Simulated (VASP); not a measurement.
# LaS (Fm-3m) in VASP: a series of runs, part 2 of 2

VASP 6.6.1. The steps go on from the part before.

## 5. Single point, PBEsol

This run uses another cell than the first one, of 19.82 Å³/atom.

Contents of INCAR:

```
  PREC = Accurate
  ENCUT = 500
  EDIFF = 1E-6
  ISMEAR = 0
  SIGMA = 0.1
  LREAL = False
  LASPH = True
  NELM = 200
  ALGO = Normal
  ISIF = 2
  LWAVE = False
  LCHARG = False
  GGA = PS
  NBANDS = 16
  GGA_COMPAT = False
  LMAXMIX = 6
```

Contents of KPOINTS:

```
regular mesh
0
Gamma
  14 14 14
```

Contents of POSCAR:

```
LaS
1.0
    0.0000000000      2.7064429259      2.7064429259
    2.7064429259      0.0000000000      2.7064429259
    2.7064429259      2.7064429259      0.0000000000
La S
1 1
Direct
    0.0000000000      0.0000000000      0.0000000000
    0.5000000000      0.5000000000      0.5000000000
```

Potentials or basis: VASP PAW PBE potentials, release 64 (La, S).

On the command line:

```bash
$ cat potpaw_PBE.64/La/POTCAR potpaw_PBE.64/S/POTCAR > POTCAR
$ mpirun -np 1 vasp_std > vasp.out
```

OUTCAR:

```text
PREC = Accurate
   ENCUT = 500
   EDIFF = 1E-6
   ISMEAR = 0
   LREAL = False
   LASPH = True
   NELM = 200
   ISIF = 2
   GGA = PS

 ion  position               nearest neighbor table
   1  0.000  0.000  0.000-   2 2.71   2 2.71   2 2.71   2 2.71   2 2.71   2 2.71
   2  0.500  0.500  0.500-   1 2.71   1 2.71   1 2.71   1 2.71   1 2.71   1 2.71

  LATTYP: Found a face centered cubic cell.
 ALAT       =     5.4128858518

  Lattice vectors:

 A1 = (   0.0000000000,   2.7064429259,   2.7064429259)
 A2 = (   2.7064429259,   0.0000000000,   2.7064429259)
 A3 = (   2.7064429259,   2.7064429259,   0.0000000000)

Analysis of symmetry for initial positions (statically):
=====================================================================
 Subroutine PRICEL returns:
 Original cell was already a primitive cell.

 Routine SETGRP: Setting up the symmetry group for a
 face centered cubic supercell.

 Subroutine GETGRP returns: Found 48 space group operations
 (whereof 48 operations were pure point group operations)
 out of a pool of 48 trial point group operations.

The static configuration has the point symmetry O_h .

Analysis of symmetry for dynamics (positions and initial velocities):
[... 161 lines left out ...]
 val. band max:       11.1738655644   @ k =   0.5000   0.2143   0.0000
 cond. band min:      11.1921424860   @ k =  -0.0714   0.0714   0.0000
 fundamental gap:      0.0182769217
 Fermi energy:        11.1897116901

 k-point     1 :       0.0000    0.0000    0.0000
  band No.  band energies     occupation
      1     -21.0170      2.00000
      2      -4.3771      2.00000
      3      -4.3771      2.00000
      4      -4.3771      2.00000
      5      -2.8017      2.00000
      6       8.1212      2.00000
[... 433 lines left out ...]
      3      -4.5976      2.00000
      4      -4.5555      2.00000
      5      -1.1593      2.00000
      6       5.9398      2.00000
[... 8 lines left out ...]
     15      14.6318      0.00000
     16      14.8719      0.00000

 [... further k-points ...]

------------------------ aborting loop because EDIFF is reached ----------------------------------------

  FORCE on cell =-STRESS in cart. coord.  units (eV):
  Direction    XX          YY          ZZ          XY          YZ          ZX
  --------------------------------------------------------------------------------------
  -------------------------------------------------------------------------------------
  Total        7.3836670      7.3836670      7.3836670      0.0000000      0.0000000      0.0000000
  in kB      298.3706297    298.3706297    298.3706297      0.0000000      0.0000000      0.0000000
  external PRESSURE =     298.3706297 kB  Pullay stress =       0.0000000 kB

 VOLUME and BASIS-vectors are now :
 -----------------------------------------------------------------------------
  energy-cutoff  :      500.00
  volume of cell :       39.65
      direct lattice vectors                 reciprocal lattice vectors
     0.000000000  2.706442926  2.706442926    -0.184744336  0.184744336  0.184744336
     2.706442926  0.000000000  2.706442926     0.184744336 -0.184744336  0.184744336
     2.706442926  2.706442926  0.000000000     0.184744336  0.184744336 -0.184744336

 POSITION                                       TOTAL-FORCE (eV/Angst)
 -----------------------------------------------------------------------------------
      0.00000      0.00000      0.00000        -0.000000     -0.000000      0.000000
      2.70644      2.70644      2.70644         0.000000      0.000000     -0.000000
 -----------------------------------------------------------------------------------
    total drift:                                0.000000      0.000000      0.000000

  FREE ENERGIE OF THE ION-ELECTRON SYSTEM (eV)
  ---------------------------------------------------
  free  energy   TOTEN  =       -13.4868167004 eV

  energy  without entropy=      -13.4820013025  energy(sigma->0) =      -13.48440900
```

stdout:

```text
POSCAR found type information on POSCAR LaS
 POSCAR found :  2 types and       2 ions
 scaLAPACK will be used
 -----------------------------------------------------------------------------
|                                                                             |
|                                                                             |
|     You enforced a specific xc type in the INCAR file but a different       |
|     I HOPE YOU KNOW WHAT YOU ARE DOING!                                     |
|                                                                             |
 -----------------------------------------------------------------------------

 LDA part: xc-table for (Slater+PW92), standard interpolation
 POSCAR, INCAR and KPOINTS ok, starting setup
 FFT: planning ... GRIDC
 FFT: planning ... GRID_SOFT
 FFT: planning ... GRID
 WAVECAR not read
 entering main loop
```

Wall time 1.8 min (1 thread of Intel Xeon 8481C, shared host); peak memory 0.22 GiB.

Results:

| Quantity | Value |
| --- | --- |
| Free energy | -13.4868 eV |
| Pressure | 29.8 GPa |
| Band gap on the k mesh | zero (an odd number of electrons rules out a gap without spin polarisation) |

Caveat: the cell stands under pressure; the PAW data sets were made with another functional, which shifts forces and pressure a little; spin-orbit coupling is left out, which moves the levels of the heavy elements; an odd number of electrons without spin polarisation forces a metal; a magnetic or distorted state may lie lower.

## 6. Summary

```tsv
cell	gap on the mesh (eV)	pressure (GPa)
a = 3.911 Å, angles 60.0°, 2 atoms	none	17.9
a = 3.681 Å, angles 60.0°, 2 atoms	none	59.8
a = 3.746 Å, angles 60.0°, 2 atoms	none	44.8
a = 3.827 Å, angles 60.0°, 2 atoms	none	29.8
```

Alike in all rows: task single point; level PBEsol; potentials or basis VASP PAW PBE potentials, release 64 (La, S); no spin polarisation; k mesh 14 × 14 × 14; cutoff (eV) 500; smearing gaussian 0.1 eV.

Caveats: the cell stands under pressure; the PAW data sets were made with another functional, which shifts forces and pressure a little; spin-orbit coupling is left out, which moves the levels of the heavy elements; an odd number of electrons without spin polarisation forces a metal; a magnetic or distorted state may lie lower.

Total energies depend on the potentials used, so only differences within one code and one set of settings carry meaning.

The gap in the log of VASP goes by the Fermi energy; the results here count the filled bands.